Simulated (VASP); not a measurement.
# BaSO4 (F-43m) in VASP: further runs, part 3 of 3

VASP 6.6.1. The steps go on from the part before.

### Step 4. Single point, PBEsol+D3(BJ)

This run uses another cell than the first one, of 16.87 Å³/atom.

File INCAR:

```
ALGO = Normal ; EDIFF = 1E-6
ENCUT = 600 ; GGA = PS
GGA_COMPAT = False ; ISIF = 2
ISMEAR = 0 ; IVDW = 12
LASPH = True ; LCHARG = True
LELF = True ; LREAL = False
LVHAR = True ; LWAVE = False
NBANDS = 29 ; NELM = 120
PREC = Accurate ; SIGMA = 0.01
```

File KPOINTS:

```
k-points
0
Gamma
  4 4 4
```

File POSCAR:

```
BaSO4
1.0
    0.0000000000      3.6987800000      3.6987800000
    3.6987800000      0.0000000000      3.6987800000
    3.6987800000      3.6987800000      0.0000000000
Ba S O
1 1 4
Direct
    0.5000000000      0.5000000000      0.5000000000
    0.0000000000      0.0000000000      0.0000000000
    0.1163880000      0.1163880000      0.1163880000
    0.6508360000      0.1163880000      0.1163880000
    0.1163880000      0.6508360000      0.1163880000
    0.1163880000      0.1163880000      0.6508360000
```

Potentials or basis: VASP PAW PBE potentials, release 64 (Ba_sv, S, O).

Started as:

```console
$ cat potpaw_PBE.64/Ba_sv/POTCAR potpaw_PBE.64/S/POTCAR potpaw_PBE.64/O/POTCAR > POTCAR
$ mpirun -np 1 vasp_std > vasp.out
```

OUTCAR:

```text
EDIFF = 1E-6
   ENCUT = 600
   GGA = PS
   ISIF = 2
   ISMEAR = 0
   IVDW = 12
   LASPH = True
   LREAL = False
   NELM = 120
   PREC = Accurate
 IVDW          = 12

 ion  position               nearest neighbor table
   1  0.500  0.500  0.500-   3 3.09   5 3.09   3 3.09   4 3.09   3 3.09   4 3.09   5 3.09   6 3.09
                             5 3.09   6 3.09   6 3.09   4 3.09   2 3.70   2 3.70   2 3.70   2 3.70
   2  0.000  0.000  0.000-   3 1.49   4 1.49   5 1.49   6 1.49   1 3.70   1 3.70   1 3.70   1 3.70
                             1 3.70   1 3.70
   3  0.116  0.116  0.116-   2 1.49   1 3.09   1 3.09   1 3.09
   4  0.651  0.116  0.116-   2 1.49   1 3.09   1 3.09   1 3.09
   5  0.116  0.651  0.116-   2 1.49   1 3.09   1 3.09   1 3.09
   6  0.116  0.116  0.651-   2 1.49   1 3.09   1 3.09   1 3.09

  LATTYP: Found a face centered cubic cell.
 ALAT       =     7.3975600000

  Lattice vectors:

 A1 = (   0.0000000000,   3.6987800000,   3.6987800000)
 A2 = (   3.6987800000,   0.0000000000,   3.6987800000)
 A3 = (   3.6987800000,   3.6987800000,   0.0000000000)

Analysis of symmetry for initial positions (statically):
=====================================================================
 Subroutine PRICEL returns:
 Original cell was already a primitive cell.

 Routine SETGRP: Setting up the symmetry group for a
 face centered cubic supercell.

 Subroutine GETGRP returns: Found 24 space group operations
 (whereof 24 operations were pure point group operations)
 out of a pool of 48 trial point group operations.

The static configuration has the point symmetry T_d .

Analysis of symmetry for dynamics (positions and initial velocities):
=====================================================================
 Subroutine PRICEL returns:
 Original cell was already a primitive cell.

 Routine SETGRP: Setting up the symmetry group for a
 face centered cubic supercell.

 Subroutine GETGRP returns: Found 24 space group operations
 (whereof 24 operations were pure point group operations)
 out of a pool of 48 trial point group operations.

The dynamic configuration has the point symmetry T_d .

 Subroutine INISYM returns: Found 24 space group operations
 (whereof 24 operations are pure point group operations),
 and found     1 'primitive' translations

----------------------------------------------------------------------------------------

                                     Primitive cell

  volume of cell :     101.2058

  direct lattice vectors                    reciprocal lattice vectors
     0.000000000  3.698780000  3.698780000    -0.135179708  0.135179708  0.135179708
     3.698780000  0.000000000  3.698780000     0.135179708 -0.135179708  0.135179708
     3.698780000  3.698780000  0.000000000     0.135179708  0.135179708 -0.135179708

  length of vectors
     5.230864840  5.230864840  5.230864840     0.234138122  0.234138122  0.234138122

  position of ions in fractional coordinates (direct lattice)
     0.500000000  0.500000000  0.500000000
     0.000000000  0.000000000  0.000000000
     0.116388000  0.116388000  0.116388000
     0.650836000  0.116388000  0.116388000
     0.116388000  0.650836000  0.116388000
     0.116388000  0.116388000  0.650836000

  ion indices of the primitive-cell ions
[... 36 lines left out ...]
  0.000000  0.000000  0.000000      1.000000
  0.250000  0.000000  0.000000      8.000000
  0.500000  0.000000  0.000000      4.000000
  0.250000  0.250000  0.000000      6.000000
  0.500000  0.250000  0.000000     24.000000
 -0.250000  0.250000  0.000000     12.000000
  0.500000  0.500000  0.000000      3.000000
 -0.250000  0.500000  0.250000      6.000000
   k-points           NKPTS =      8   k-points in BZ     NKDIM =      8   number of bands    NBANDS=     29
   number of dos      NEDOS =    301   number of ions     NIONS =      6
   total plane-waves  NPLWV =  74088
   dimension x,y,z NGX =    42 NGY =   42 NGZ =   42
   dimension x,y,z NGXF=    84 NGYF=   84 NGZF=   84
   ions per type =               1   1   4
   NGX,Y,Z   is equivalent  to a cutoff of  13.35, 13.35, 13.35 a.u.
   NGXF,Y,Z  is equivalent  to a cutoff of  26.70, 26.70, 26.70 a.u.
 SYSTEM =  unknown system
   PREC   = accura    normal or accurate (medium, high low for compatibility)
   ISTART =      0    job   : 0-new  1-cont  2-samecut
   ICHARG =      2    charge: 1-file 2-atom 10-const
   ISPIN  =      1    spin polarized calculation?
   LNONCOLLINEAR =      F non collinear calculations
   LSORBIT =      F    spin-orbit coupling
   LASPH  =      T    aspherical Exc in radial PAW
   ENCUT  =  600.0 eV  44.10 Ry    6.64 a.u.  10.45 10.45 10.45*2*pi/ulx,y,z
   NELM   =    120;   NELMIN=  2; NELMDL= -5     # of ELM steps
   EDIFF  = 0.1E-05   stopping-criterion for ELM
   LREAL  =      F    real-space projection
   EDIFFG = 0.1E-04   stopping-criterion for IOM
   NSW    =      0    number of steps for IOM
   IBRION =     -1    ionic relax: 0-MD 1-quasi-New 2-CG
   NFREE  =      0    steps in history (QN), initial steepest desc. (CG)
   ISIF   =      2    stress and relaxation
   ISYM   =      2    0-nonsym 1-usesym 2-fastsym
   POTIM  = 0.5000    time-step for ionic-motion
   TEBEG  =    0.0;   TEEND  =   0.0 temperature during run
   PSTRESS=    0.0 pullay stress
   NELECT =      40.0000    total number of electrons
   NUPDOWN=      -1.0000    fix difference up-down
   EMIN   =  10.00;   EMAX   =-10.00  energy-range for DOS
   EFERMI =   0.00;   METHOD = LEGACY
   ISMEAR =     0;   SIGMA  =   0.01  broadening in eV -4-tet -1-fermi 0-gaus
   EFERMI_NEDOS =   21; number of points for ismear=-14 and -15
   IALGO  =     38    algorithm
   IMIX   =      4    mixing-type and parameters
     AMIX     =   0.40;   BMIX     =  1.00
     AMIX_MAG =   1.60;   BMIX_MAG =  1.00
  volume/ion in A,a.u.               =      16.87       113.83
  Fermi-wavevector in a.u.,A,eV,Ry     =   1.201415  2.270345 19.638617  1.443398
  Thomas-Fermi vector in A             =   2.337224
   LORBIT       =      0    0 simple, 1 ext, 2 COOP (PROOUT), +10 PAW based schemes
   GGA     = PS    functional components
   LHFCALC =     F    Hartree Fock is set to
   AEXX    =    0.0000 exact exchange contribution
   IVDW    =    12    specifies the selected vdW correction
   LEPSILON=     F    determine dielectric tensor
   LRPA    =     F    only Hartree local field effects (RPA)
 non-spin polarized calculation
 Gauss-broadening in eV      SIGMA  =   0.01
  energy-cutoff  :      600.00
  volume of cell :      101.21
 maximum number of plane-waves:      3399
 NGX is ok and might be reduce to    42
   NGX = 21   NGY = 21   NGZ = 21

 number of electron      39.9999998 magnetization

 Free energy of the ion-electron system (eV)
  ---------------------------------------------------
  ext. energy  EPLUGINS =         0.00000000
  ---------------------------------------------------
  free energy    TOTEN  =       -40.39829569 eV

  energy without entropy =      -40.39829569  energy(sigma->0) =      -40.39829569

 E-fermi :   0.8496     XC(G=0):  -9.0069

 val. band max:        0.7552317470   @ k =   0.5000   0.0000   0.0000
 cond. band min:       5.1656831584   @ k =   0.0000   0.0000   0.0000
 fundamental gap:      4.4104514114
 Fermi energy:         0.8496270689

 k-point     1 :       0.0000    0.0000    0.0000
  band No.  band energies     occupation
      1     -25.1008      2.00000
      2     -22.0455      2.00000
      3     -17.6725      2.00000
      4     -17.6725      2.00000
      5     -17.6725      2.00000
      6     -10.1763      2.00000
[... 245 lines left out ...]
     28      10.2724      0.00000
     29      10.3715      0.00000

------------------------ aborting loop because EDIFF is reached ----------------------------------------

 Edisp (eV)   -0.76032

 E8    (eV) :    -0.4890

  FORCE on cell =-STRESS in cart. coord.  units (eV):
  Direction    XX          YY          ZZ          XY          YZ          ZX
  --------------------------------------------------------------------------------------
  -------------------------------------------------------------------------------------
  Total      -2.50172    -2.50172    -2.50172    -0.00000    -0.00000    -0.00000
  in kB     -39.60446   -39.60446   -39.60446    -0.00000    -0.00000    -0.00000
  external pressure =      -39.60 kB  Pullay stress =        0.00 kB

 VOLUME and BASIS-vectors are now :
 -----------------------------------------------------------------------------
  energy-cutoff  :      600.00
  volume of cell :      101.21
      direct lattice vectors                 reciprocal lattice vectors
     0.000000000  3.698780000  3.698780000    -0.135179708  0.135179708  0.135179708
     3.698780000  0.000000000  3.698780000     0.135179708 -0.135179708  0.135179708
     3.698780000  3.698780000  0.000000000     0.135179708  0.135179708 -0.135179708

 POSITION                                       TOTAL-FORCE (eV/Angst)
 -----------------------------------------------------------------------------------
      3.69878      3.69878      3.69878         0.000000     -0.000000     -0.000000
      0.00000      0.00000      0.00000         0.000000     -0.000000     -0.000000
      0.86099      0.86099      0.86099        -0.062636     -0.062636     -0.062636
      0.86099      2.83779      2.83779        -0.062636      0.062636      0.062636
      2.83779      0.86099      2.83779         0.062636     -0.062636      0.062636
      2.83779      2.83779      0.86099         0.062636      0.062636     -0.062636
 -----------------------------------------------------------------------------------
    total drift:                               -0.000001     -0.000001     -0.000001

  FREE ENERGIE OF THE ION-ELECTRON SYSTEM (eV)
  ---------------------------------------------------
  free  energy   TOTEN  =       -41.1586155546 eV

  energy  without entropy=      -41.1586155546  energy(sigma->0) =      -41.15861555
```

Wall time 27 s (1 thread of Intel Xeon 8481C, shared host); peak memory 0.28 GiB.

Results:

```
Free energy                : -41.1586 eV
Pressure                   : -4.0 GPa
Largest force              : 0.108 eV/Å
Band gap on the k mesh     : 4.41 eV (least direct gap 4.42 eV)
Dispersion energy per atom : -0.127 eV
```

Forces in eV/Å, atoms in the order of the input:
```
Ba   0.000  0.000  0.000
S    0.000  0.000  0.000
O   -0.063 -0.063 -0.063
O   -0.063  0.063  0.063
O    0.063 -0.063  0.063
O    0.063  0.063 -0.063
```

Caveat: the cell stands under tension; the PAW data sets were made with another functional, which shifts forces and pressure a little; spin-orbit coupling is left out, which moves the levels of the heavy elements.

### Step 5. Overview

| cell | gap on the mesh (eV) | pressure (GPa) | largest force (eV/Å) |
| --- | --- | --- | --- |
| a = 5.367 Å, angles 60.0°, 6 atoms | 4.18 | -9.9 | 1.63 |
| a = 5.432 Å, angles 60.0°, 6 atoms | 4.06 | -12.0 | 2.23 |
| a = 5.231 Å, angles 60.0°, 6 atoms | 4.41 | -4.0 | 0.11 |

Alike in all rows: task single point; level PBEsol+D3(BJ); potentials or basis VASP PAW PBE potentials, release 64 (Ba_sv, S, O); no spin polarisation; k mesh 4 × 4 × 4; cutoff (eV) 600; smearing gaussian 0.01 eV.

Caveats: the cell stands under tension; the PAW data sets were made with another functional, which shifts forces and pressure a little; spin-orbit coupling is left out, which moves the levels of the heavy elements.

Total energies depend on the potentials used, so only differences within one code and one set of settings carry meaning.
